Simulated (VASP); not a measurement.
**GW on GaP**

Wanted: how far GW moves the Kohn-Sham levels of GaP. The cell is of the zinc-blende type, one of the forms listed for this formula, which need not be the common one. The start is a cell from a database of measured crystal structures.

Method: PBE, spin-orbit coupling; plane waves and PAW (Ga_d_GW, P_GW), in the first sound run; inputs show where later runs differ, in VASP 6.6.1.

Most raw output is cut from this account.

## (1) Set-up

Symmetry: F-43m, No. 216, cubic system. Conventional cell: a = 5.451 Å, b = 5.451 Å, c = 5.451 Å, α = 90.00°, β = 90.00°, γ = 90.00°. Nearest to Ga lie 4 P at 2.36 Å. Nearest to P lie 4 Ga at 2.36 Å. Farther neighbours are not listed.

Coordinates:

```xyz
2
Lattice="0.0000 2.7252 2.7252 2.7252 0.0000 2.7252 2.7252 2.7252 0.0000" Properties=species:S:1:pos:R:3 pbc="T T T"
Ga    0.0000    0.0000    0.0000
P     1.3626    1.3626    1.3626
```

## (2) Ground state

The orbitals come from a self-consistent PBE run with a tight EDIFF and a narrow smearing. KPOINTS_OPT adds the bands along a path, which shows whether the mesh holds the band edges.

File INCAR:

```
SYSTEM = GaP
PREC = Accurate
ENCUT = 430
EDIFF = 1E-08
NELM = 100
ISMEAR = 0
SIGMA = 0.01
LREAL = .FALSE.
ALGO = Normal
GGA = PE
LNONCOLLINEAR = .TRUE.
MAGMOM = 0 0 0 0 0 0
NBANDS = 30
GGA_COMPAT = .FALSE.
LASPH = .TRUE.
LSORBIT = .TRUE.
LORBIT = 11
LWAVE = .TRUE.
LCHARG = .FALSE.
KPAR = 8
```

File POSCAR:

```
GaP
1.0
    0.0000000000      2.7252500000      2.7252500000
    2.7252500000      0.0000000000      2.7252500000
    2.7252500000      2.7252500000      0.0000000000
Ga P
1 1
Direct
    0.0000000000      0.0000000000      0.0000000000
    0.2500000000      0.2500000000      0.2500000000
```

File KPOINTS:

```
Automatic mesh
0
Gamma
4 4 4
0 0 0
```

File KPOINTS_OPT:

```
Line mode
12
Line-mode
Reciprocal
  0.00000000   0.00000000   0.00000000 GAMMA
  0.50000000   0.00000000   0.50000000 X

  0.50000000   0.00000000   0.50000000 X
  0.50000000   0.25000000   0.75000000 W

  0.50000000   0.25000000   0.75000000 W
  0.37500000   0.37500000   0.75000000 K

  0.37500000   0.37500000   0.75000000 K
  0.00000000   0.00000000   0.00000000 GAMMA

  0.00000000   0.00000000   0.00000000 GAMMA
  0.50000000   0.50000000   0.50000000 L

  0.50000000   0.50000000   0.50000000 L
  0.62500000   0.25000000   0.62500000 U

  0.62500000   0.25000000   0.62500000 U
  0.50000000   0.25000000   0.75000000 W

  0.50000000   0.25000000   0.75000000 W
  0.50000000   0.50000000   0.50000000 L

  0.50000000   0.50000000   0.50000000 L
  0.37500000   0.37500000   0.75000000 K

  0.62500000   0.25000000   0.62500000 U
  0.50000000   0.00000000   0.50000000 X
```

The projector-augmented-wave data sets are Ga_d_GW and P_GW (PBE family, release 64).

Run with:

```sh
> mpirun -np 8 vasp_ncl
```

It took 39 s on 8 MPI ranks of AMD EPYC 9R45, shared host; peak memory 1.9 GiB.

LASPH is on here and off in scalar runs of this session, so a comparison with those holds both changes.

This step gave:

* free energy (TOTEN): -8.967 eV
* Fermi energy: 4.523 eV
* pressure: 2.848 GPa
* least gap on mesh and path: 1.546 eV
* least direct gap on mesh and path: 1.788 eV

The spin moment in the PAW sphere vanishes on all atoms.

On-site spin-orbit energy by atom:

```
atom  on-site spin-orbit energy (eV)
 Ga1                         -0.0164
  P2                         -0.0010
```

The highest empty bands on the path are converged less tightly, to about 0.1 eV. Electronic bands along the path, in eV, zero at the valence-band top; v1 is the highest filled band, c1 the lowest empty one:

```
          point     v4     v3     v2     v1    c1    c2    c3    c4
              Γ   0.00   0.00   0.00   0.00  1.79  1.79  3.72  3.72
0.45 of the way  -1.56  -1.56  -1.53  -1.53  2.28  2.28  3.82  3.82
              X  -2.73  -2.73  -2.71  -2.71  1.60  1.60  1.78  1.78
0.45 of the way  -3.15  -3.14  -3.09  -3.06  2.53  2.56  2.72  2.73
              W  -3.62  -3.61  -3.49  -3.44  4.66  4.66  4.81  4.84
0.45 of the way  -3.86  -3.84  -2.93  -2.91  3.27  3.29  4.82  4.83
              K  -3.99  -3.97  -2.29  -2.29  2.14  2.14  4.76  4.76
0.45 of the way  -2.78  -2.76  -0.83  -0.83  3.25  3.27  5.11  5.15
              Γ   0.00   0.00   0.00   0.00  1.79  1.79  3.72  3.72
0.45 of the way  -0.65  -0.65  -0.59  -0.58  2.19  2.19  4.58  4.58
              L  -1.19  -1.19  -1.12  -1.12  1.63  1.63  4.63  4.63
0.45 of the way  -2.81  -2.79  -1.58  -1.58  2.73  2.74  4.69  4.69
              U  -3.99  -3.97  -2.29  -2.29  2.14  2.14  4.76  4.76
0.45 of the way  -3.90  -3.88  -2.78  -2.75  2.96  2.98  4.81  4.81
              W  -3.62  -3.61  -3.49  -3.44  4.66  4.66  4.81  4.84
0.55 of the way  -3.05  -3.03  -1.85  -1.83  3.26  3.27  4.21  4.25
              L  -1.19  -1.19  -1.12  -1.12  1.63  1.63  4.63  4.63
0.55 of the way  -3.20  -3.18  -1.72  -1.72  2.70  2.71  5.03  5.04
              K  -3.99  -3.97  -2.29  -2.29  2.14  2.14  4.76  4.76
      jump to U  -3.99  -3.97  -2.29  -2.29  2.14  2.14  4.76  4.76
0.45 of the way  -3.37  -3.35  -2.59  -2.59  1.82  1.82  2.86  2.88
              X  -2.73  -2.73  -2.71  -2.71  1.60  1.60  1.78  1.78
```

Of the projections kept (Ga, P), the largest for each band there, as a share of the weight inside these atoms' spheres; weight between the spheres isn't counted:

```
point      v4      v3      v2      v1       c1       c2       c3       c4
    Γ  P 0.75  P 0.75  P 0.75  P 0.75   P 0.53   P 0.53  Ga 0.73  Ga 0.73
    X  P 0.61  P 0.61  P 0.62  P 0.62  Ga 0.58  Ga 0.58  Ga 0.59  Ga 0.59
    W  P 0.63  P 0.63  P 0.56  P 0.57   P 0.75   P 0.75   P 0.60   P 0.60
    K  P 0.59  P 0.59  P 0.63  P 0.63  Ga 0.58  Ga 0.58   P 0.60   P 0.61
    Γ  P 0.75  P 0.75  P 0.75  P 0.75   P 0.53   P 0.53  Ga 0.73  Ga 0.73
    L  P 0.67  P 0.67  P 0.67  P 0.67  Ga 0.57  Ga 0.57  Ga 0.61  Ga 0.61
```

The cell has a gap of 1.55 eV on mesh and path and a pressure of +2.8 GPa, which holds the misfit of the given cell and coordinates with this functional, and any error of cutoff, mesh and data sets.

## (3) Empty bands, SOC yes, program vasp ncl

ALGO = Exact makes the empty bands from the converged ground state in one step. LOPTICS writes the k-derivatives of the orbitals (WAVEDER), which give the long-wavelength limit of the screening.

File INCAR:

```
SYSTEM = GaP
PREC = Accurate
ENCUT = 430
ISMEAR = 0
SIGMA = 0.01
LREAL = .FALSE.
GGA = PE
LNONCOLLINEAR = .TRUE.
MAGMOM = 0 0 0 0 0 0
NBANDS = 248
GGA_COMPAT = .FALSE.
LASPH = .TRUE.
LSORBIT = .TRUE.
ALGO = Exact
NELM = 1
LWAVE = .TRUE.
LCHARG = .FALSE.
LOPTICS = .TRUE.
NEDOS = 1000
CSHIFT = 0.1
```

POSCAR is that of step 2.

KPOINTS is that of step 2.

Run with:

```sh
> mpirun -np 8 vasp_ncl
```

The job ended after 16 s (8 MPI ranks; peak memory 1.8 GiB; 2 min of CPU time).

The gap is read on the k-mesh alone, so it is an upper bound where the band edges lie off the mesh, and a coarse mesh can show a gap where there is none.

A gap read on the k-mesh alone can miss the band edges.

Numbers from this step:

| Quantity | Value |
| --- | --- |
| gap on the k-mesh | 1.601 eV |
| least direct gap on the k-mesh | 1.788 eV |

WAVECAR now holds 248 bands for 18 electrons. Its independent-particle dielectric tensor has xx, yy, zz = 19.7, 19.7, 19.7 on this mesh. It isn't tested for convergence in mesh or bands and lacks local fields, and at a small direct gap a coarse mesh makes it too large, which overscreens the GW step.

## (4) G0W0, SOC yes, bands in the sums 248

This step: G0W0 on PBE, spin-orbit coupling; plane waves and PAW (Ga_d_GW, P_GW) (VASP 6.6.1).

G0W0 keeps orbitals and screening fixed and shifts each of the lowest NBANDSGW levels once.

Changes to INCAR since step 3:

```diff
@@ -13,8 +13,9 @@
 LSORBIT = .TRUE.
-ALGO = Exact
-NELM = 1
-LWAVE = .TRUE.
+ALGO = EVGW0
+NELMGW = 1
+ENCUTGW = 120
+NOMEGA = 48
+PRECFOCK = Fast
+NBANDSGW = 40
+LWAVE = .FALSE.
 LCHARG = .FALSE.
-LOPTICS = .TRUE.
-NEDOS = 1000
-CSHIFT = 0.1
```

POSCAR is that of step 3.

KPOINTS is that of step 3.

Run with:

```sh
> mpirun -np 8 vasp_ncl
```

Run time: 1.9 min. Hardware: 8 MPI ranks; peak memory 1.7 GiB; 15 min of CPU time.

Numbers from this step:

```
quasiparticle gap on the mesh                 : 2.052 eV
smallest direct quasiparticle gap on the mesh : 2.700 eV
gap of the starting orbitals on the mesh      : 1.601 eV
```

GW takes the gap from 1.601 to 2.052 eV. The mesh misses a band edge: at the starting level the path gave a gap 0.05 eV smaller. The value holds for 248 bands, ENCUTGW = 120 eV and this mesh, and isn't shown to be converged in them.

## (5) Another starting point

This step: PBE; plane waves and PAW (Ga_d_GW, P_GW) (VASP 6.6.1).

To see what spin-orbit coupling does, the chain is made again without it, in the collinear program, without some tags that the first chain set (LASPH or GGA_COMPAT, as the inputs show), and with about half as many bands, since a spinor band holds one electron. EDIFF is tight for accurate orbitals, and a narrow smearing avoids fractional occupations.

File INCAR:

```
SYSTEM = GaP
PREC = Accurate
ENCUT = 430
EDIFF = 1E-08
NELM = 100
ISMEAR = 0
SIGMA = 0.01
LREAL = .FALSE.
ALGO = Normal
GGA = PE
NBANDS = 15
LORBIT = 11
LWAVE = .TRUE.
LCHARG = .FALSE.
KPAR = 8
```

POSCAR is that of step 4.

KPOINTS is that of step 4.

Run with:

```sh
> mpirun -np 8 vasp_std
```

The job ended after 2 s (8 MPI ranks; peak memory 1.1 GiB).

This step gave:

```yaml
free_energy_toten: -8.955 eV
fermi_energy: 4.506 eV
pressure: 2.866 GPa
gap_on_the_k_mesh: 1.625 eV
least_direct_gap_on_the_k_mesh: 1.813 eV
```

The run ends at a pressure of 2.87 GPa.

## (6) Empty bands, SOC no, program vasp std

The empty bands are made again, for the run that follows.

File INCAR:

```
SYSTEM = GaP
PREC = Accurate
ENCUT = 430
ISMEAR = 0
SIGMA = 0.01
LREAL = .FALSE.
GGA = PE
NBANDS = 128
ALGO = Exact
NELM = 1
LWAVE = .TRUE.
LCHARG = .FALSE.
LOPTICS = .TRUE.
NEDOS = 1000
CSHIFT = 0.1
```

POSCAR is that of step 5.

KPOINTS is that of step 5.

Run with:

```sh
> mpirun -np 8 vasp_std
```

It took 3.2 s on 8 MPI ranks; peak memory 0.95 GiB.

WAVECAR now holds 128 bands for 18 electrons.

## (7) G0W0, SOC no, bands in the sums 128

This step: G0W0 on PBE; plane waves and PAW (Ga_d_GW, P_GW) (VASP 6.6.1).

File INCAR:

```
SYSTEM = GaP
PREC = Accurate
ENCUT = 430
ISMEAR = 0
SIGMA = 0.01
LREAL = .FALSE.
GGA = PE
NBANDS = 128
ALGO = EVGW0
NELMGW = 1
ENCUTGW = 120
NOMEGA = 48
PRECFOCK = Fast
NBANDSGW = 24
LWAVE = .FALSE.
LCHARG = .FALSE.
```

POSCAR is that of step 6.

KPOINTS is that of step 6.

Run with:

```sh
> mpirun -np 8 vasp_std
```

Elapsed: 20 s, on 8 MPI ranks; peak memory 1.2 GiB; 2.6 min of CPU time.

Numbers from this step:

| Quantity | Value |
| --- | --- |
| quasiparticle gap on the mesh | 2.082 eV |
| smallest direct quasiparticle gap on the mesh | 2.730 eV |
| gap of the starting orbitals on the mesh | 1.625 eV |

GW takes the gap from 1.625 to 2.082 eV. That is +30 meV against G0W0 on PBE with spin-orbit coupling. Spin-orbit coupling is left out. The value holds for 128 bands, ENCUTGW = 120 eV and this mesh, and isn't shown to be converged in them.

## (8) Summary

This step: GW series: G0W0 on PBE with spin-orbit coupling, G0W0 on PBE; plane waves and PAW (VASP 6.6.1).

No new run; the numbers come from the runs before.

Cost is wall time times ranks on a shared host, with the step that makes the empty bands. GW runs:

```
                               level  bands  ENCUTGW (eV)  NOMEGA  k mesh  starting gap (eV)  quasiparticle gap (eV)  direct gap (eV)  cost (core minutes)
G0W0 on PBE with spin-orbit coupling    248           120      48   4x4x4              1.601                   2.052              2.7                17.17
                         G0W0 on PBE    128           120      48   4x4x4              1.625                   2.082            2.729                 3.09
```

## (9) Summary of results

```yaml
g0w0_on_pbe_with_spin_orbit_coupling_248_bands_encutgw_120_ev_nomega_48_mesh_4x4x4: 1.601 → 2.052 eV
g0w0_on_pbe_128_bands_encutgw_120_ev_nomega_48_mesh_4x4x4: 1.625 → 2.082 eV
```

In words: G0W0 gives a quasiparticle gap of 2.052 eV on the mesh, 0.45 eV over the PBE with spin-orbit coupling gap on the same mesh. On mesh and path the starting valence top lies at Γ and the conduction bottom at (0.409, 0, 0.409), so the starting gap is indirect. The GW mesh misses an edge: at the starting level the gap along the path is 0.05 eV smaller, and with that offset the quasiparticle gap would be about 2.00 eV. One-shot gaps: 2.052 eV from PBE with spin-orbit coupling and 2.082 eV from PBE. The starting gaps span 0.02 eV and the one-shot gaps 0.03 eV. Bands, response cutoff and mesh weren't tested for convergence. In Ga_d_GW the d shell is in the valence without all the semicore s and p states of the same shell; those stay frozen in the core, and how far that moves the GW gap wasn't tested here. Not tabulated here, as repeats of values shown or as unfit to read for their mesh, reference level or band range: eps2 curves (empty bands); eps1 curves and static values (empty bands); gaps (empty bands).

[Lines on the potential files, build, host, timing and source positions are cut from VASP's logs without a mark.]

[Logs are printed without paths, hosts, clocks, repeated set-up lines and the standing remarks that a program may print on its own settings, such as how far it seeks lower states.]

[Hosts, paths, dates, database ids (printed as entryN), source tags and the programs' standing remarks are cut or masked in the printed files.]

[Pressures printed for these runs are not shown converged in the cutoff: they can be off by several GPa and have the wrong sign.]

[In band tables of VASP the shares of atoms and orbitals are scaled to a sum of 1 inside the atoms' spheres.]
